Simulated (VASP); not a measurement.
AlN (zinc blende): the band gap from VASP (plane waves, PAW) at several levels of theory. Gaps are without spin-orbit coupling. Each level names its cell: its own relaxed one, PBE's, or the starting one. A gap is the smallest over the k-mesh and a band path; hybrids may have named points in place of the path, and GW has the mesh alone.

| level | band gap (eV) | error against measurement (eV) |
|---|---|---|
| LDA (own cell) | 3.23 | -2.11 |
| PBE (own cell) | 3.31 | -2.03 |
| PBEsol (own cell) | 3.18 | -2.16 |
| revPBE (own cell) | 3.33 | -2.01 |
| PW91 (own cell) | 3.34 | -2.00 |
| PBE-D3 (zero damping) (starting cell) | 3.31 | -2.03 |
| optB86b-vdW (own cell) | 3.34 | -2.00 |
| vdW-DF2 (own cell) | 3.80 | -1.54 |
| vdW-DF-cx (own cell) | 3.27 | -2.07 |
| TPSS (own cell) | 3.29 | -2.05 |
| MS2 (own cell) | 3.66 | -1.68 |
| SCAN (own cell) | 3.93 | -1.41 |
| r2SCAN (own cell) | 3.94 | -1.40 |

Measured: 5.34 eV (as given by Daiki Deguchi et al., Japanese Journal of Applied Physics (2016), arXiv:1512.06930).

The cell of the LDA (own cell) run:

```
CELL_PARAMETERS angstrom
      0.00000     2.17339     2.17339
      2.17339     0.00000     2.17339
      2.17339     2.17339     0.00000
ATOMIC_POSITIONS crystal
  Al 0.00000 0.00000 0.00000
  N  0.25000 0.25000 0.25000
```

Only levels that ran to the end are used. Left out are those held back, those with too coarse a band path, GW runs whose mesh misses a band edge, hybrids' fits of cells that aren't cubic and levels without matching references; a question may draw on a part of the rest.

The compound is AlN in the zinc blende structure, a metastable form; wurtzite is the usual one.
